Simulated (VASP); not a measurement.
# Lattice of SrTiO3 (Tausonite), functional by functional, part 2 of 3

Aim: relax SrTiO3 (Tausonite) at several levels of theory and compare the cells. The starting structure is a measured crystal structure from the Crystallography Open Database. The first relaxation on each setting starts from this cell expanded by 3 % in volume.

VASP 6.6.1.

Results so far: PBEsol 11.83 Å³ an atom; LDA 11.51 Å³ an atom.

## Step 4: Relaxation with PBE

Level of this step: PBE, spin-polarised from an antiferromagnetic start; plane waves and PAW (Sr_sv, Ti_sv, O) (VASP).

PBE, the usual starting point, adds the gradient of the density.

Input file INCAR:

```
SYSTEM = SrTiO3
PREC = Accurate
ENCUT = 520
EDIFF = 1E-06
NELM = 100
ISMEAR = 0
SIGMA = 0.03
LREAL = .FALSE.
ALGO = Normal
GGA = PE
NBANDS = 55
ISPIN = 2
MAGMOM = 0 0 1 -1 0 0 0 0 0 0
LASPH = .TRUE.
LMAXMIX = 4
LORBIT = 11
LWAVE = .FALSE.
LCHARG = .FALSE.
KPAR = 16
IBRION = 2
NSW = 50
ISIF = 3
EDIFFG = -0.006
```

Input file POSCAR:

```
SrTiO3
1.0
    3.9439486534      0.0000000000      0.0000000000
    0.0000000000      3.9439486534      0.0000000000
    0.0000000000      0.0000000000      7.8878973068
Sr Ti O
2 2 6
Direct
    0.5000000000      0.5000000000      0.2500000000
    0.5000000000      0.5000000000      0.7500000000
    0.0000000000      0.0000000000      0.0000000000
    0.0000000000      0.0000000000      0.5000000000
    0.0000000000      0.0000000000      0.2500000000
    0.0000000000      0.0000000000      0.7500000000
    0.0000000000      0.5000000000      0.0000000000
    0.0000000000      0.5000000000      0.5000000000
    0.5000000000      0.0000000000      0.0000000000
    0.5000000000      0.0000000000      0.5000000000
```

Input file KPOINTS:

```
Automatic mesh
0
Gamma
6 6 4
0 0 0
```

Potentials, in the order of the species: Sr_sv, Ti_sv and O (PBE family, release 64).

The run is started by

```
> mpirun -np 16 vasp_std
```

Output:

```text
[banner, memory and clock lines left out]
running   16 mpi-ranks, on    1 nodes
[...]
[... a notice as in an earlier step ...]

 LDA part: xc-table for (Slater+PW92), standard interpolation
 POSCAR, INCAR and KPOINTS ok, starting setup
[...]
entering main loop
       N       E                     dE             d eps       ncg     rms          rms(c)
DAV:   1     0.949359973727E+03    0.94936E+03   -0.39426E+04  6600   0.159E+03
DAV:   2     0.381909653918E+02   -0.91117E+03   -0.84689E+03  6977   0.463E+02
DAV:   3    -0.931403261529E+02   -0.13133E+03   -0.12896E+03  8322   0.171E+02
DAV:   4    -0.100384074614E+03   -0.72437E+01   -0.72160E+01 10080   0.384E+01
[...]
DAV:  15    -0.802071918964E+02   -0.10325E-04   -0.10717E-04  9253   0.541E-02    0.166E-02
DAV:  16    -0.802071937418E+02   -0.18454E-05   -0.68599E-06  9193   0.138E-02    0.104E-02
DAV:  17    -0.802071946003E+02   -0.85855E-06   -0.17117E-06  5153   0.682E-03
   1 F= -.80207195E+02 E0= -.80207195E+02  d E =-.802072E+02  mag=    -0.0000
[...]
DAV:   9    -0.802072822707E+02   -0.13740E-06   -0.16468E-06  5153   0.631E-03
   2 F= -.80207282E+02 E0= -.80207282E+02  d E =-.876704E-04  mag=    -0.0000
 trial-energy change:   -0.000088  1 .order   -0.000081   -0.001031    0.000869
 step:   0.5478(harm=  0.5427)  dis= 0.00000  next Energy=   -80.207478 (dE=-0.284E-03)
[...]
N       E                     dE             d eps       ncg     rms          rms(c)
DAV:   1    -0.802090609633E+02   -0.17788E-02   -0.44377E-02  8038   0.143E+00    0.358E-01
DAV:   2    -0.802077054035E+02    0.13556E-02   -0.51614E-03  8344   0.465E-01    0.124E-01
DAV:   3    -0.802074740077E+02    0.23140E-03   -0.11392E-03  7366   0.145E-01    0.468E-02
DAV:   4    -0.802074741716E+02   -0.16398E-06   -0.24314E-04  9704   0.552E-02    0.420E-02
DAV:   5    -0.802074758071E+02   -0.16354E-05   -0.19223E-05 10386   0.336E-02    0.297E-02
DAV:   6    -0.802074842417E+02   -0.84346E-05   -0.25633E-05 11432   0.167E-02    0.140E-02
DAV:   7    -0.802074840001E+02    0.24160E-06   -0.12488E-05 10603   0.149E-02    0.434E-03
DAV:   8    -0.802074839358E+02    0.64311E-07   -0.17306E-06  5597   0.445E-03
   3 F= -.80207484E+02 E0= -.80207484E+02  d E =-.289335E-03  mag=     0.0000
[...]
reached required accuracy - stopping structural energy minimisation
```

It took 51 s on 16 MPI ranks of Intel Xeon 6975P-C (Granite Rapids), shared host; peak memory 8.4 GiB; 13 min of CPU time.

From OUTCAR (step 4):

```text
  Total        0.0003104      0.0003104     -0.0021936      0.0000000     -0.0000000      0.0000000
  in kB        0.0040617      0.0040617     -0.0287054      0.0000000     -0.0000000      0.0000000
  external PRESSURE =      -0.0068607 kB  Pullay stress =       0.0000000 kB

 POSITION                                       TOTAL-FORCE (eV/Angst)
 -----------------------------------------------------------------------------------
      1.97059      1.97059      1.97057        -0.000000     -0.000000     -0.000000
      1.97059      1.97059      5.91171        -0.000000     -0.000000     -0.000000
      0.00000      0.00000      0.00000         0.000000      0.000000     -0.000000
      0.00000     -0.00000      3.94114         0.000000      0.000000      0.000000
      0.00000     -0.00000      1.97057        -0.000000     -0.000000     -0.000000
      0.00000     -0.00000      5.91171        -0.000000     -0.000000     -0.000000
      0.00000      1.97059      0.00000        -0.000000      0.000000     -0.000000
      0.00000      1.97059      3.94114        -0.000000      0.000000      0.000000
      1.97059     -0.00000      0.00000        -0.000000     -0.000000      0.000000
      1.97059     -0.00000      3.94114        -0.000000     -0.000000      0.000000
 -----------------------------------------------------------------------------------
    total drift:                                0.000000     -0.000000      0.000000

  FREE ENERGIE OF THE ION-ELECTRON SYSTEM (eV)
  ---------------------------------------------------
  free  energy   TOTEN  =       -80.2074839358 eV

  energy  without entropy=      -80.2074839358  energy(sigma->0) =      -80.20748394

 magnetization (x)
# of ion       s       p       d       tot
------------------------------------------
    1        0.000   0.000   0.000   0.000
    2        0.000   0.000   0.000   0.000
    3        0.000  -0.000  -0.000  -0.000
    4       -0.000   0.000   0.000   0.000
    5        0.000   0.000   0.000   0.000
    6        0.000   0.000   0.000   0.000
    7       -0.000   0.000   0.000   0.000
    8        0.000  -0.000   0.000  -0.000
    9       -0.000   0.000   0.000   0.000
   10        0.000  -0.000   0.000  -0.000
--------------------------------------------------
tot          0.000   0.000   0.000   0.000

[... 2 parts as in an earlier step ...]

[... 2 further parts left out ...]
[key lines of the parts left out:]
E-fermi :   4.2389
```

With PBE the relaxed cell holds 12.243 Å³ an atom, +2.78 % against the measured cell, with a = 3.941 Å. That is +3.50 % from PBEsol. Pressures at 0.985 and 1.015 times this volume, from two more relaxations that aren't shown, give a bulk modulus of 169.7 GPa.

## Step 5: Relaxation with PBEsol + D3(BJ)

D3 with Becke-Johnson damping keeps a finite attraction at short range. This run starts from the cell of an earlier relaxation, which isn't shown; the restart sets up the plane waves anew.

INCAR, as its differences from that of step 4:

```diff
@@ -9,3 +9,4 @@
 ALGO = Normal
-GGA = PE
+GGA = PS
+IVDW = 12
 NBANDS = 55
```

POSCAR, as its differences from that of step 4:

```diff
@@ -2,5 +2,5 @@
 1.0
-    3.9439486534      0.0000000000      0.0000000000
-    0.0000000000      3.9439486534      0.0000000000
-    0.0000000000      0.0000000000      7.8878973068
+    3.8708988019      0.0000000000      0.0000000000
+    0.0000000000      3.8708988019      0.0000000000
+    0.0000000000      0.0000000000      7.7416727789
 Sr Ti O
```

KPOINTS is that of step 4.

The run is started by

```
> mpirun -np 16 vasp_std
```

Output:

```text
[banner, memory and clock lines left out]
running   16 mpi-ranks, on    1 nodes
[...]
[... a notice as in an earlier step ...]

 [... a notice as in an earlier step ...]

 LDA part: xc-table for (Slater+PW92), standard interpolation
 POSCAR, INCAR and KPOINTS ok, starting setup
[...]
entering main loop
       N       E                     dE             d eps       ncg     rms          rms(c)
DAV:   1     0.955290496539E+03    0.95529E+03   -0.39509E+04  6600   0.160E+03
DAV:   2     0.406878299914E+02   -0.91460E+03   -0.84936E+03  6883   0.468E+02
DAV:   3    -0.947531901856E+02   -0.13544E+03   -0.13283E+03  8407   0.174E+02
DAV:   4    -0.102378946458E+03   -0.76258E+01   -0.75974E+01 10152   0.388E+01
[...]
DAV:  14    -0.840032630267E+02    0.17381E-05   -0.38777E-04  9574   0.163E-01    0.340E-02
DAV:  15    -0.840032700445E+02   -0.70178E-05   -0.11656E-04  9420   0.566E-02    0.129E-02
DAV:  16    -0.840032706149E+02   -0.57038E-06   -0.47510E-06  8298   0.145E-02
   1 F= -.86609599E+02 E0= -.86609599E+02  d E =-.866096E+02  mag=    -0.0000
[...]
reached required accuracy - stopping structural energy minimisation
```

It took 23 s on 16 MPI ranks; peak memory 7.9 GiB; 5.8 min of CPU time.

From OUTCAR (step 5):

```text
 Edisp (eV)   -2.60633

  Total      -0.01773    -0.01773    -0.01934     0.00000     0.00000     0.00000
  in kB      -0.24487    -0.24487    -0.26716     0.00000     0.00000     0.00000
  external pressure =       -0.25 kB  Pullay stress =        0.00 kB

 POSITION                                       TOTAL-FORCE (eV/Angst)
 -----------------------------------------------------------------------------------
      1.93545      1.93545      1.93542        -0.000000     -0.000000     -0.000000
      1.93545      1.93545      5.80625        -0.000000     -0.000000      0.000000
      0.00000      0.00000      0.00000        -0.000000     -0.000000     -0.000000
      0.00000      0.00000      3.87084        -0.000000     -0.000000     -0.000000
      0.00000      0.00000      1.93542         0.000000     -0.000000     -0.000000
      0.00000      0.00000      5.80625        -0.000000     -0.000000     -0.000000
      0.00000      1.93545      0.00000         0.000000      0.000000      0.000000
      0.00000      1.93545      3.87084         0.000000      0.000000     -0.000000
      1.93545      0.00000      0.00000        -0.000000     -0.000000      0.000000
      1.93545      0.00000      3.87084        -0.000000     -0.000000     -0.000000
 -----------------------------------------------------------------------------------
    total drift:                                0.000000     -0.000000      0.000000

  FREE ENERGIE OF THE ION-ELECTRON SYSTEM (eV)
  ---------------------------------------------------
  free  energy   TOTEN  =       -86.6095991062 eV

  energy  without entropy=      -86.6095991062  energy(sigma->0) =      -86.60959911

[... 3 parts as in an earlier step ...]

[... 2 further parts left out ...]
[key lines of the parts left out:]
E-fermi :   4.5452
```

With PBEsol + D3(BJ) the relaxed cell holds 11.600 Å³ an atom, -2.62 % against the measured cell, with a = 3.871 Å. That is -1.94 % from PBEsol. Pressures at 0.985 and 1.015 times this volume, from two more relaxations that aren't shown, give a bulk modulus of 193.9 GPa.

## Step 6: Relaxation with r2SCAN

r2SCAN adds the kinetic-energy density, costs more than a GGA and is run with LASPH. This run starts from the cell of an earlier relaxation, which isn't shown; the restart sets up the plane waves anew.

INCAR, as its differences from that of step 5:

```diff
@@ -9,4 +9,4 @@
 ALGO = Normal
-GGA = PS
-IVDW = 12
+METAGGA = R2SCAN
+LASPH = .TRUE.
 NBANDS = 55
@@ -14,3 +14,2 @@
 MAGMOM = 0 0 1 -1 0 0 0 0 0 0
-LASPH = .TRUE.
 LMAXMIX = 4
```

POSCAR, as its differences from that of step 5:

```diff
@@ -2,5 +2,5 @@
 1.0
-    3.8708988019      0.0000000000      0.0000000000
-    0.0000000000      3.8708988019      0.0000000000
-    0.0000000000      0.0000000000      7.7416727789
+    3.9133717670      0.0000000000      0.0000000000
+    0.0000000000      3.9133717670      0.0000000000
+    0.0000000000      0.0000000000      7.8266681980
 Sr Ti O
```

KPOINTS is that of step 5.

The run is started by

```
> mpirun -np 16 vasp_std
```

Output:

```text
[banner, memory and clock lines left out]
running   16 mpi-ranks, on    1 nodes
[...]
[... a notice as in an earlier step ...]

 [... a notice as in an earlier step ...]

 LDA part: xc-table for (None), standard interpolation
 POSCAR, INCAR and KPOINTS ok, starting setup
[...]
entering main loop
       N       E                     dE             d eps       ncg     rms          rms(c)
DAV:   1     0.919279059419E+03    0.91928E+03   -0.40225E+04  6600   0.162E+03
DAV:   2    -0.265667141540E+02   -0.94585E+03   -0.88070E+03  6952   0.480E+02
DAV:   3    -0.163472780746E+03   -0.13691E+03   -0.13451E+03  8460   0.177E+02
DAV:   4    -0.171669845984E+03   -0.81971E+01   -0.81585E+01 10448   0.401E+01
[...]
DAV:  14    -0.126660908912E+03   -0.19456E-04   -0.18075E-04  8362   0.821E-02    0.161E-02
DAV:  15    -0.126660918228E+03   -0.93159E-05   -0.39596E-05 10725   0.293E-02    0.119E-02
DAV:  16    -0.126660918150E+03    0.77946E-07   -0.41163E-06  7570   0.189E-02
   1 F= -.12666092E+03 E0= -.12666092E+03  d E =-.126661E+03  mag=     0.0000
[...]
reached required accuracy - stopping structural energy minimisation
```

The job ended after 57 s (16 MPI ranks; peak memory 8.2 GiB; 15 min of CPU time).

From OUTCAR (step 6):

```text
  Total       -0.0182519     -0.0182519     -0.0203511      0.0000000     -0.0000000      0.0000000
  in kB       -0.2439711     -0.2439711     -0.2720314      0.0000000     -0.0000000      0.0000000
  external PRESSURE =      -0.2533245 kB  Pullay stress =       0.0000000 kB

 POSITION                                       TOTAL-FORCE (eV/Angst)
 -----------------------------------------------------------------------------------
      1.95669      1.95669      1.95667        -0.000000      0.000000      0.000000
      1.95669      1.95669      5.87000        -0.000000     -0.000000      0.000000
      0.00000      0.00000      0.00000        -0.000000     -0.000000      0.000000
      0.00000      0.00000      3.91333        -0.000000     -0.000000     -0.000000
      0.00000      0.00000      1.95667        -0.000000     -0.000000      0.000000
      0.00000      0.00000      5.87000        -0.000000     -0.000000      0.000000
      0.00000      1.95669      0.00000         0.000000     -0.000000     -0.000000
      0.00000      1.95669      3.91333         0.000000     -0.000000      0.000000
      1.95669      0.00000      0.00000         0.000000      0.000000     -0.000000
      1.95669      0.00000      3.91333         0.000000      0.000000      0.000000
 -----------------------------------------------------------------------------------
    total drift:                                0.000000     -0.000000      0.000000

  FREE ENERGIE OF THE ION-ELECTRON SYSTEM (eV)
  ---------------------------------------------------
  free  energy   TOTEN  =      -126.6609181497 eV

  energy  without entropy=     -126.6609181497  energy(sigma->0) =     -126.66091815

 magnetization (x)
# of ion       s       p       d       tot
------------------------------------------
    1        0.000   0.000   0.000   0.000
    2        0.000   0.000   0.000   0.000
    3       -0.000   0.000   0.000   0.000
    4        0.000  -0.000  -0.000  -0.000
    5        0.000   0.000   0.000   0.000
    6        0.000   0.000   0.000   0.000
    7       -0.000  -0.000   0.000  -0.000
    8        0.000   0.000   0.000   0.000
    9       -0.000  -0.000   0.000  -0.000
   10        0.000   0.000   0.000   0.000
--------------------------------------------------
tot          0.000   0.000   0.000   0.000

[... 2 parts as in an earlier step ...]

[... 2 further parts left out ...]
[key lines of the parts left out:]
E-fermi :   4.0224
```

With r2SCAN the relaxed cell holds 11.986 Å³ an atom, +0.62 % against the measured cell, with a = 3.913 Å. That is +1.33 % from PBEsol. Pressures at 0.985 and 1.015 times this volume, from two more relaxations that aren't shown, give a bulk modulus of 188.3 GPa.

## Step 7: Relaxation with PBEsol+U (Ti d 4 eV)

The U is chosen by hand, not computed for this crystal, and pushes the named shell towards whole occupations. This run starts from the cell of an earlier relaxation, which isn't shown; the restart sets up the plane waves anew.

INCAR, as its differences from that of step 6:

```diff
@@ -9,4 +9,3 @@
 ALGO = Normal
-METAGGA = R2SCAN
-LASPH = .TRUE.
+GGA = PS
 NBANDS = 55
@@ -14,2 +13,9 @@
 MAGMOM = 0 0 1 -1 0 0 0 0 0 0
+LDAU = .TRUE.
+LDAUTYPE = 2
+LDAUL = -1 2 -1
+LDAUU = 0 4 0
+LDAUJ = 0 0 0
+LDAUPRINT = 1
+LASPH = .TRUE.
 LMAXMIX = 4
```

POSCAR, as its differences from that of step 6:

```diff
@@ -2,5 +2,5 @@
 1.0
-    3.9133717670      0.0000000000      0.0000000000
-    0.0000000000      3.9133717670      0.0000000000
-    0.0000000000      0.0000000000      7.8266681980
+    3.9238726313      0.0000000000      0.0000000000
+    0.0000000000      3.9238726313      0.0000000000
+    0.0000000000      0.0000000000      7.8476819795
 Sr Ti O
```

KPOINTS is that of step 6.

The run is started by

```
> mpirun -np 16 vasp_std
```

Output:

```text
[... set-up lines as in an earlier step ...]
 entering main loop
       N       E                     dE             d eps       ncg     rms          rms(c)
DAV:   1     0.960804856610E+03    0.96080E+03   -0.39210E+04  6608   0.159E+03
DAV:   2     0.381445432173E+02   -0.92266E+03   -0.85771E+03  7072   0.468E+02
DAV:   3    -0.919300986132E+02   -0.13007E+03   -0.12789E+03  8524   0.171E+02
DAV:   4    -0.991354866557E+02   -0.72054E+01   -0.71778E+01 10128   0.382E+01
[...]
DAV:  14    -0.785243642508E+02   -0.31409E-04   -0.73251E-05  9184   0.532E-02    0.263E-02
DAV:  15    -0.785243678048E+02   -0.35541E-05   -0.17882E-05  8774   0.209E-02    0.102E-02
DAV:  16    -0.785243681133E+02   -0.30843E-06   -0.17891E-06  5996   0.921E-03
   1 F= -.78524368E+02 E0= -.78524368E+02  d E =-.785244E+02  mag=    -0.0000
[...]
reached required accuracy - stopping structural energy minimisation
```

Wall time 23 s (16 MPI ranks); peak memory 8 GiB; 5.9 min of CPU time.

OUTCAR, selected parts (step 7):

```text
  Total       -0.0225230     -0.0225230     -0.0245641      0.0000000     -0.0000000      0.0000000
  in kB       -0.2986520     -0.2986520     -0.3257174      0.0000000     -0.0000000      0.0000000
  external PRESSURE =      -0.3076738 kB  Pullay stress =       0.0000000 kB

 POSITION                                       TOTAL-FORCE (eV/Angst)
 -----------------------------------------------------------------------------------
      1.96194      1.96194      1.96192         0.000000     -0.000000     -0.000000
      1.96194      1.96194      5.88576         0.000000     -0.000000     -0.000000
      0.00000      0.00000      0.00000        -0.000000      0.000000     -0.000000
      0.00000      0.00000      3.92384        -0.000000      0.000000     -0.000000
      0.00000      0.00000      1.96192         0.000000     -0.000000     -0.000000
      0.00000      0.00000      5.88576         0.000000     -0.000000     -0.000000
      0.00000      1.96194      0.00000         0.000000     -0.000000      0.000000
      0.00000      1.96194      3.92384         0.000000     -0.000000     -0.000000
      1.96194      0.00000      0.00000         0.000000     -0.000000      0.000000
      1.96194      0.00000      3.92384         0.000000     -0.000000      0.000000
 -----------------------------------------------------------------------------------
    total drift:                                0.000000     -0.000000      0.000000

  FREE ENERGIE OF THE ION-ELECTRON SYSTEM (eV)
  ---------------------------------------------------
  free  energy   TOTEN  =       -78.5243681133 eV

  energy  without entropy=      -78.5243681133  energy(sigma->0) =      -78.52436811

 magnetization (x)
# of ion       s       p       d       tot
------------------------------------------
    1        0.000   0.000   0.000   0.000
    2        0.000   0.000   0.000   0.000
    3        0.000   0.000   0.000   0.000
    4       -0.000  -0.000  -0.000  -0.000
    5        0.000   0.000   0.000   0.000
    6        0.000   0.000   0.000   0.000
    7        0.000  -0.000   0.000  -0.000
    8       -0.000   0.000   0.000   0.000
    9        0.000  -0.000   0.000  -0.000
   10       -0.000   0.000   0.000   0.000
--------------------------------------------------
tot          0.000   0.000   0.000   0.000

[... 2 parts as in an earlier step ...]

[... 2 further parts left out ...]
[key lines of the parts left out:]
E-fermi :   4.3296
```

With PBEsol+U (Ti d 4 eV) the relaxed cell holds 12.083 Å³ an atom, +1.43 % against the measured cell, with a = 3.924 Å. That is +2.14 % from PBEsol. Pressures at 0.985 and 1.015 times this volume, from two more relaxations that aren't shown, give a bulk modulus of 179.9 GPa.

[end of part 2 of 3]

[Lines on the potential files, build, host, timing and source positions are cut from VASP's logs without a mark.]

[Logs are printed without paths, hosts, clocks, repeated set-up lines and the standing remarks that a program may print on its own settings, such as how far it seeks lower states.]

[Hosts, paths, dates, database ids (printed as entryN), source tags and the programs' standing remarks are cut or masked in the printed files.]
